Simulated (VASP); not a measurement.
# TaF3 (Pm-3m) in VASP: a series of runs

Runs on TaF3. Level: PBE+U. Tasks: single point.

Everything below comes from runs of VASP 6.6.1. Logs are shortened: lines on timing, memory, paths and dates and some standing lists are left out, and cuts for length are marked.

## 1. The crystal as given

The structure is cubic, space group Pm-3m (No. 221). The conventional cell has a = 3.901 Å, b = 3.901 Å, c = 3.901 Å, α = 90.00°, β = 90.00°, γ = 90.00°. Ta (site symmetry m-3m) is surrounded by 6 F at 1.95 Å. F (site symmetry 4/mmm) has 2 Ta at 1.95 Å as nearest neighbours. F (site symmetry 4/mmm) is surrounded by 2 Ta at 1.95 Å.

## 2. Single point, PBE+U, collinear spin, typed start

The input, INCAR:

```
PREC = Accurate
ENCUT = 520
EDIFF = 1E-7
ISMEAR = 0
SIGMA = 0.05
LREAL = F
LASPH = T
NELM = 150
ALGO = Normal
ISIF = 2
LWAVE = F
LCHARG = F
ISPIN = 2
MAGMOM = 2 -2 0 0 0 0 0 0
LORBIT = 11
LMAXMIX = 4
LDAU = T
LDAUTYPE = 2
LDAUL = 2 -1
LDAUU = 4 0
LDAUJ = 0 0
LDAUPRINT = 1
GGA = PE
NBANDS = 46
```

The input, KPOINTS:

```
Automatic mesh
0
Gamma
  5 5 3
```

The input, POSCAR:

```
TaF3
1.0
    3.9012005900      0.0000000000      0.0000000000
    0.0000000000      3.9012005900      0.0000000000
    0.0000000000      0.0000000000      7.8024011800
Ta F
2 6
Direct
    0.0000000000      0.0000000000      0.0000000000
    0.0000000000      0.0000000000      0.5000000000
    0.5000000000      0.0000000000      0.0000000000
    0.0000000000      0.5000000000      0.0000000000
    0.0000000000      0.0000000000      0.2500000000
    0.5000000000      0.0000000000      0.5000000000
    0.0000000000      0.5000000000      0.5000000000
    0.0000000000      0.0000000000      0.7500000000
```

Potentials or basis: VASP PAW PBE potentials, release 64 (Ta_pv, F).

The run is started by

```bash
cat potpaw_PBE.64/Ta_pv/POTCAR potpaw_PBE.64/F/POTCAR > POTCAR
mpirun -np 1 vasp_std > vasp.out
```

OUTCAR:

```text
PREC = Accurate
   ENCUT = 520
   EDIFF = 1E-7
   ISMEAR = 0
   LREAL = F
   LASPH = T
   NELM = 150
   ISIF = 2
   ISPIN = 2
   LORBIT = 11
   GGA = PE

 ion  position               nearest neighbor table
   1  0.000  0.000  0.000-   3 1.95   4 1.95   5 1.95   8 1.95   4 1.95   3 1.95
   2  0.000  0.000  0.500-   5 1.95   6 1.95   7 1.95   8 1.95   7 1.95   6 1.95
   3  0.500  0.000  0.000-   1 1.95   1 1.95
   4  0.000  0.500  0.000-   1 1.95   1 1.95
   5  0.000  0.000  0.250-   1 1.95   2 1.95
   6  0.500  0.000  0.500-   2 1.95   2 1.95
   7  0.000  0.500  0.500-   2 1.95   2 1.95
   8  0.000  0.000  0.750-   1 1.95   2 1.95

  LATTYP: Found a simple tetragonal cell.
 ALAT       =     3.9012005900
 C/A-ratio  =     2.0000000000

  Lattice vectors:

 A1 = (   3.9012005900,   0.0000000000,   0.0000000000)
 A2 = (   0.0000000000,   3.9012005900,   0.0000000000)
 A3 = (   0.0000000000,   0.0000000000,   7.8024011800)

Analysis of symmetry for initial positions (statically):
=====================================================================
 Subroutine PRICEL returns following result:

  LATTYP: Found a simple cubic cell.
 ALAT       =     3.9012005900
[... 12 lines left out ...]
 Subroutine GETGRP returns: Found 16 space group operations
 (whereof 16 operations were pure point group operations)
 out of a pool of 16 trial point group operations.

The static configuration has the point symmetry D_4h.

Analysis of symmetry for dynamics (positions and initial velocities):
=====================================================================
 Subroutine PRICEL returns following result:

  LATTYP: Found a simple cubic cell.
 ALAT       =     3.9012005900
[... 12 lines left out ...]
 Subroutine GETGRP returns: Found 16 space group operations
 (whereof 16 operations were pure point group operations)
 out of a pool of 16 trial point group operations.

The dynamic configuration has the point symmetry D_4h.

Analysis of structural, dynamic, and magnetic symmetry:
=====================================================================
 Subroutine PRICEL returns following result:

  LATTYP: Found a simple cubic cell.
 ALAT       =     3.9012005900
[... 12 lines left out ...]
 Subroutine GETGRP returns: Found 16 space group operations
 (whereof 16 operations were pure point group operations)
 out of a pool of 16 trial point group operations.

The overall configuration has the point symmetry D_4h.

 Subroutine INISYM returns: Found 16 space group operations
 (whereof 16 operations are pure point group operations),
 and found     2 'primitive' translations

----------------------------------------------------------------------------------------

                                     Primitive cell

  volume of cell :      59.3738

  direct lattice vectors                    reciprocal lattice vectors
     3.901200590  0.000000000  0.000000000     0.256331346  0.000000000  0.000000000
     0.000000000  3.901200590  0.000000000     0.000000000  0.256331346  0.000000000
     0.000000000  0.000000000  3.901200590     0.000000000  0.000000000  0.256331346

  length of vectors
     3.901200590  3.901200590  3.901200590     0.256331346  0.256331346  0.256331346

  position of ions in fractional coordinates (direct lattice)
     0.000000000  0.000000000  0.000000000
     0.500000000  0.000000000  0.000000000
     0.000000000  0.500000000  0.000000000
     0.000000000  0.000000000  0.500000000

  ion indices of the primitive-cell ions
   primitive index   ion index
                 1           1
                 2           3
                 3           4
                 4           5

----------------------------------------------------------------------------------------

[... 129 lines left out ...]
  o =  0.6058  v =  0.0000  0.2117 -0.0000 -0.9773 -0.0000  0.0000  0.0000  0.0000  0.0000  0.0000      0.0000  0.0000  0.0000  0.0000  0.0000  0.0000  0.0000  0.0000  0.0000  0.0000
  o =  0.6058  v =  0.0000 -0.9773  0.0000 -0.2117  0.0000  0.0000  0.0000  0.0000  0.0000  0.0000      0.0000  0.0000  0.0000  0.0000  0.0000  0.0000  0.0000  0.0000  0.0000  0.0000

atom =   2  type =  1  l = 2

 onsite density matrix

spin component  1

  0.0495  0.0000  0.0000  0.0000  0.0000
  0.0000  0.0660  0.0000  0.0000  0.0000
  0.0000  0.0000  0.1770  0.0000 -0.0000
  0.0000  0.0000  0.0000  0.0660  0.0000
  0.0000  0.0000 -0.0000  0.0000  0.1773

spin component  2

  0.4585 -0.0000  0.0000 -0.0000  0.0000
 -0.0000  0.6058  0.0000 -0.0000 -0.0000
  0.0000  0.0000  0.1878  0.0000 -0.0000
 -0.0000 -0.0000  0.0000  0.6058 -0.0000
  0.0000 -0.0000 -0.0000 -0.0000  0.1866

 occupancies and eigenvectors

  o =  0.0495  v =  1.0000  0.0000  0.0000  0.0000  0.0000  0.0000  0.0000  0.0000  0.0000  0.0000      0.0000  0.0000  0.0000  0.0000  0.0000  0.0000  0.0000  0.0000  0.0000  0.0000
  o =  0.0660  v =  0.0000  0.2331 -0.0000  0.9725  0.0000  0.0000  0.0000  0.0000  0.0000  0.0000      0.0000  0.0000  0.0000  0.0000  0.0000  0.0000  0.0000  0.0000  0.0000  0.0000
  o =  0.0660  v =  0.0000 -0.9725 -0.0000  0.2331  0.0000  0.0000  0.0000  0.0000  0.0000  0.0000      0.0000  0.0000  0.0000  0.0000  0.0000  0.0000  0.0000  0.0000  0.0000  0.0000
  o =  0.1770  v =  0.0000  0.0000 -1.0000 -0.0000 -0.0000  0.0000  0.0000  0.0000  0.0000  0.0000      0.0000  0.0000  0.0000  0.0000  0.0000  0.0000  0.0000  0.0000  0.0000  0.0000
  o =  0.1773  v =  0.0000  0.0000 -0.0000 -0.0000  1.0000  0.0000  0.0000  0.0000  0.0000  0.0000      0.0000  0.0000  0.0000  0.0000  0.0000  0.0000  0.0000  0.0000  0.0000  0.0000
  o =  0.1866  v =  0.0000  0.0000  0.0000  0.0000  0.0000  0.0000 -0.0000 -0.0000 -0.0000  1.0000      0.0000  0.0000  0.0000  0.0000  0.0000  0.0000  0.0000  0.0000  0.0000  0.0000
  o =  0.1878  v =  0.0000  0.0000  0.0000  0.0000  0.0000  0.0000 -0.0000 -1.0000 -0.0000 -0.0000      0.0000  0.0000  0.0000  0.0000  0.0000  0.0000  0.0000  0.0000  0.0000  0.0000
  o =  0.4585  v =  0.0000  0.0000  0.0000  0.0000  0.0000  1.0000  0.0000  0.0000  0.0000  0.0000      0.0000  0.0000  0.0000  0.0000  0.0000  0.0000  0.0000  0.0000  0.0000  0.0000
  o =  0.6058  v =  0.0000  0.0000  0.0000  0.0000  0.0000  0.0000 -0.9960 -0.0000 -0.0897 -0.0000      0.0000  0.0000  0.0000  0.0000  0.0000  0.0000  0.0000  0.0000  0.0000  0.0000
  o =  0.6058  v =  0.0000  0.0000  0.0000  0.0000  0.0000  0.0000 -0.0897 -0.0000  0.9960  0.0000      0.0000  0.0000  0.0000  0.0000  0.0000  0.0000  0.0000  0.0000  0.0000  0.0000

 number of electron      64.0000001 magnetization       0.0000000

 Free energy of the ion-electron system (eV)
  ---------------------------------------------------
  ext. energy  EPLUGINS =         0.00000000
  ---------------------------------------------------
  free energy    TOTEN  =       -45.74304047 eV

  energy without entropy =      -45.73174438  energy(sigma->0) =      -45.73739242

 E-fermi :   4.8450     XC(G=0):  -8.9884

 val. band max:        4.8441436916   @ k =   0.4000   0.4000   0.0000
 cond. band min:       4.8521817992   @ k =   0.4000   0.0000   0.3333
 fundamental gap:      0.0080381076
 Fermi energy:         4.8449836527

 spin component 1

 k-point     1 :       0.0000    0.0000    0.0000
  band No.  band energies     occupation
      1     -32.7425      1.00000
      2     -32.6861      1.00000
      3     -32.6861      1.00000
      4     -31.7020      1.00000
      5     -31.7020      1.00000
      6     -31.6546      1.00000
[... 553 lines left out ...]
     43      11.4691      0.00000
     44      12.0171      0.00000
 Fermi energy:         4.8449836527

 spin component 2

 k-point     1 :       0.0000    0.0000    0.0000
  band No.  band energies     occupation
      1     -32.7425      1.00000
      2     -32.6861      1.00000
      3     -32.6861      1.00000
      4     -31.7020      1.00000
      5     -31.7020      1.00000
      6     -31.6546      1.00000
[... 553 lines left out ...]
     43      11.4691      0.00000
     44      12.0171      0.00000
 [bands above 44 left out]

------------------------ aborting loop because EDIFF is reached ----------------------------------------

  FORCE on cell =-STRESS in cart. coord.  units (eV):
  Direction    XX          YY          ZZ          XY          YZ          ZX
  --------------------------------------------------------------------------------------
  -------------------------------------------------------------------------------------
  Total       25.9324815     25.9324815     28.5379896      0.0000000     -0.0000000     -0.0000000
  in kB      349.8886221    349.8886221    385.0428991      0.0000000     -0.0000000     -0.0000000
  external PRESSURE =     361.6067144 kB  Pullay stress =       0.0000000 kB

 VOLUME and BASIS-vectors are now :
 -----------------------------------------------------------------------------
  energy-cutoff  :      520.00
  volume of cell :      118.75
      direct lattice vectors                 reciprocal lattice vectors
     3.901200590  0.000000000  0.000000000     0.256331346  0.000000000  0.000000000
     0.000000000  3.901200590  0.000000000     0.000000000  0.256331346  0.000000000
     0.000000000  0.000000000  7.802401180     0.000000000  0.000000000  0.128165673

 POSITION                                       TOTAL-FORCE (eV/Angst)
 -----------------------------------------------------------------------------------
      0.00000      0.00000      0.00000        -0.000000     -0.000000      0.000000
      0.00000      0.00000      3.90120        -0.000000     -0.000000      0.000000
      1.95060      0.00000      0.00000         0.000000      0.000000     -0.000000
      0.00000      1.95060      0.00000         0.000000      0.000000     -0.000000
      0.00000      0.00000      1.95060        -0.000000     -0.000000      0.000000
      1.95060      0.00000      3.90120         0.000000      0.000000      0.000000
      0.00000      1.95060      3.90120         0.000000      0.000000      0.000000
      0.00000      0.00000      5.85180        -0.000000     -0.000000      0.000000
 -----------------------------------------------------------------------------------
    total drift:                               -0.000000      0.000000      0.000000

  FREE ENERGIE OF THE ION-ELECTRON SYSTEM (eV)
  ---------------------------------------------------
  free  energy   TOTEN  =       -45.7430404693 eV

  energy  without entropy=      -45.7317443774  energy(sigma->0) =      -45.73739242

 total charge

# of ion       s       p       d       tot
------------------------------------------
    1        0.259   6.254   2.529   9.042
    2        0.259   6.254   2.529   9.042
    3        1.740   4.447   0.000   6.187
    4        1.740   4.447   0.000   6.187
    5        1.739   4.452   0.000   6.191
    6        1.740   4.447   0.000   6.187
    7        1.740   4.447   0.000   6.187
    8        1.739   4.452   0.000   6.191
--------------------------------------------------
tot         10.953  39.200   5.058  55.211

 magnetization (x)

# of ion       s       p       d       tot
------------------------------------------
    1        0.011   0.009   1.493   1.514
    2       -0.011  -0.009  -1.493  -1.514
    3       -0.001   0.005   0.000   0.004
    4       -0.001   0.005   0.000   0.004
    5        0.000   0.000   0.000   0.000
    6        0.001  -0.005   0.000  -0.004
    7        0.001  -0.005   0.000  -0.004
    8        0.000   0.000   0.000   0.000
--------------------------------------------------
tot          0.000   0.000   0.000   0.000
```

Run time: 87 s. Hardware: 1 thread of AMD EPYC 9R45 (Zen 5), shared host; peak memory 0.27 GiB.

What came out:

| Item | Value |
| --- | --- |
| Free energy | -45.7430 eV |
| Pressure | 36.2 GPa |
| Band gap on the k mesh | none (metal or under the smearing width) |
| Net moment | 0.00 μB per cell |
| Site moments | Ta +1.51, -1.51; F +0.00, -0.00 μB |
| Valence electrons inside the program's atomic spheres | Ta 9.04; F 6.19 |

Stress tensor (GPa, compression positive):
```
34.99  0.00  0.00
 0.00 34.99  0.00
 0.00  0.00 38.50
```

Eigenvalues of the final occupation matrices:
```csv
site,spin,trace,eigenvalues
site 1 d,1,2.04,0.19 0.19 0.46 0.61 0.61
site 1 d,2,0.54,0.05 0.07 0.07 0.18 0.18
site 2 d,1,0.54,0.05 0.07 0.07 0.18 0.18
site 2 d,2,2.04,0.19 0.19 0.46 0.61 0.61
```

Caveat: the pressure on the cell as given is tens of GPa. The state reached can hang on the start; a lower one may exist.

## 3. Single point, PBE+U, collinear spin, twin_end start

The input, INCAR:

```
PREC = Accurate ; ENCUT = 520
EDIFF = 1E-6 ; ISMEAR = 0
SIGMA = 0.05 ; LREAL = F
LASPH = T ; NELM = 150
ALGO = Normal ; ISIF = 2
LWAVE = F ; LCHARG = F
ISPIN = 2 ; MAGMOM = 0.82 -0.82 0.06 0.06 0 -0.06 -0.06 0
LORBIT = 11 ; LMAXMIX = 4
LDAU = T ; LDAUTYPE = 2
LDAUL = 2 -1 ; LDAUU = 4 0
LDAUJ = 0 0 ; LDAUPRINT = 1
GGA = PE ; NBANDS = 46
```

KPOINTS is that of step 2.

POSCAR is that of step 2.

Potentials or basis: VASP PAW PBE potentials, release 64 (Ta_pv, F).

The run is started by

```bash
cat potpaw_PBE.64/Ta_pv/POTCAR potpaw_PBE.64/F/POTCAR > POTCAR
mpirun -np 1 vasp_std > vasp.out
```

OUTCAR:

```text
PREC = Accurate
   ENCUT = 520
   EDIFF = 1E-6
   ISMEAR = 0
   LREAL = F
   LASPH = T
   NELM = 150
   ISIF = 2
   ISPIN = 2
   LORBIT = 11
   GGA = PE

 ion  position               nearest neighbor table
   1  0.000  0.000  0.000-   3 1.95   4 1.95   5 1.95   8 1.95   4 1.95   3 1.95
   2  0.000  0.000  0.500-   5 1.95   6 1.95   7 1.95   8 1.95   7 1.95   6 1.95
   3  0.500  0.000  0.000-   1 1.95   1 1.95
   4  0.000  0.500  0.000-   1 1.95   1 1.95
   5  0.000  0.000  0.250-   1 1.95   2 1.95
   6  0.500  0.000  0.500-   2 1.95   2 1.95
   7  0.000  0.500  0.500-   2 1.95   2 1.95
   8  0.000  0.000  0.750-   1 1.95   2 1.95

  LATTYP: Found a simple tetragonal cell.
 ALAT       =     3.9012005900
 C/A-ratio  =     2.0000000000

[... 1452 lines left out ...]
      0.00000      1.95060      0.00000         0.000000     -0.000000     -0.000000
      0.00000      0.00000      1.95060        -0.000000     -0.000000      0.000000
      1.95060      0.00000      3.90120        -0.000000      0.000000      0.000000
      0.00000      1.95060      3.90120         0.000000     -0.000000      0.000000
      0.00000      0.00000      5.85180        -0.000000     -0.000000      0.000000
 -----------------------------------------------------------------------------------
    total drift:                                0.000000      0.000000      0.000000

  FREE ENERGIE OF THE ION-ELECTRON SYSTEM (eV)
  ---------------------------------------------------
  free  energy   TOTEN  =       -45.8205594214 eV

  energy  without entropy=      -45.8148274045  energy(sigma->0) =      -45.81769341

 total charge

# of ion       s       p       d       tot
------------------------------------------
    1        0.258   6.254   2.532   9.044
    2        0.258   6.254   2.532   9.044
    3        1.739   4.446   0.000   6.185
    4        1.739   4.446   0.000   6.185
    5        1.739   4.452   0.000   6.192
    6        1.739   4.446   0.000   6.185
    7        1.739   4.446   0.000   6.185
    8        1.739   4.452   0.000   6.192
--------------------------------------------------
tot         10.952  39.197   5.064  55.213

 magnetization (x)

# of ion       s       p       d       tot
------------------------------------------
    1        0.011   0.009   1.499   1.519
    2       -0.011  -0.009  -1.499  -1.519
    3       -0.001   0.009   0.000   0.008
    4       -0.001   0.009   0.000   0.008
    5        0.000   0.000   0.000   0.000
    6        0.001  -0.009   0.000  -0.008
    7        0.001  -0.009   0.000  -0.008
    8        0.000   0.000   0.000   0.000
--------------------------------------------------
tot          0.000   0.000   0.000   0.000
```

OSZICAR:

```text
N       E                     dE             d eps       ncg     rms          rms(c)
DAV:   1     0.599754056621E+03    0.59975E+03   -0.35811E+04  2216   0.137E+03
DAV:   2    -0.747342513077E+01   -0.60723E+03   -0.58755E+03  2660   0.401E+02
DAV:   3    -0.490592688592E+02   -0.41586E+02   -0.41142E+02  2608   0.106E+02
DAV:   4    -0.495893336779E+02   -0.53006E+00   -0.52831E+00  2620   0.128E+01
DAV:   5    -0.495966858075E+02   -0.73521E-02   -0.73501E-02  2640   0.140E+00    0.449E+01
DAV:   6    -0.451747115953E+02    0.44220E+01   -0.18784E+01  2486   0.293E+01    0.222E+01
DAV:   7    -0.455237808958E+02   -0.34907E+00   -0.17196E+00  2450   0.655E+00    0.115E+01
DAV:   8    -0.457048945738E+02   -0.18111E+00   -0.38257E-01  2506   0.335E+00    0.220E+00
DAV:   9    -0.457885768776E+02   -0.83682E-01   -0.82522E-02  2332   0.162E+00    0.103E+00
DAV:  10    -0.458043586805E+02   -0.15782E-01   -0.13888E-02  2600   0.794E-01    0.619E-01
DAV:  11    -0.458186021433E+02   -0.14243E-01   -0.72980E-03  2298   0.613E-01    0.254E-01
DAV:  12    -0.458206086414E+02   -0.20065E-02   -0.27683E-03  2510   0.315E-01    0.159E-01
DAV:  13    -0.458205188429E+02    0.89798E-04   -0.18363E-04  2358   0.867E-02    0.817E-02
DAV:  14    -0.458205513821E+02   -0.32539E-04   -0.13093E-04  2328   0.630E-02    0.322E-02
DAV:  15    -0.458205573895E+02   -0.60074E-05   -0.14381E-05  2556   0.217E-02    0.124E-02
DAV:  16    -0.458205590301E+02   -0.16405E-05   -0.18348E-06  2044   0.925E-03    0.552E-03
DAV:  17    -0.458205594214E+02   -0.39128E-06   -0.12703E-06  1800   0.790E-03
   1 F= -.45820559E+02 E0= -.45817693E+02  d E =-.573202E-02  mag=     0.0000
```

stdout:

```text
POSCAR found type information on POSCAR TaF
 POSCAR found :  2 types and       8 ions
 scaLAPACK will be used
 LDA part: xc-table for (Slater+PW92), standard interpolation
 POSCAR, INCAR and KPOINTS ok, starting setup
 FFT: planning ... GRIDC
 FFT: planning ... GRID_SOFT
 FFT: planning ... GRID
 WAVECAR not read
 entering main loop
```

Wall time 86 s (1 thread of AMD EPYC 9R45 (Zen 5), shared host); peak memory 0.27 GiB.

Results:

* Free energy: -45.8206 eV
* Pressure: 36.1 GPa
* Band gap on the k mesh: none (metal or under the smearing width)
* Net moment: 0.00 μB per cell
* Site moments: Ta +1.52, -1.52; F +0.01, +0.00, -0.01 μB
* Valence electrons inside the program's atomic spheres: Ta 9.04; F 6.18, 6.19

Eigenvalues of the final occupation matrices:
| site | spin | trace | eigenvalues |
| --- | --- | --- | --- |
| site 1 d | 1 | 2.05 | 0.19 0.19 0.51 0.51 0.67 |
| site 1 d | 2 | 0.53 | 0.05 0.07 0.07 0.18 0.18 |
| site 2 d | 1 | 0.53 | 0.05 0.07 0.07 0.18 0.18 |
| site 2 d | 2 | 2.05 | 0.19 0.19 0.51 0.51 0.67 |

Caveat: the pressure on the cell as given is tens of GPa. The state reached can hang on the start; a lower one may exist.
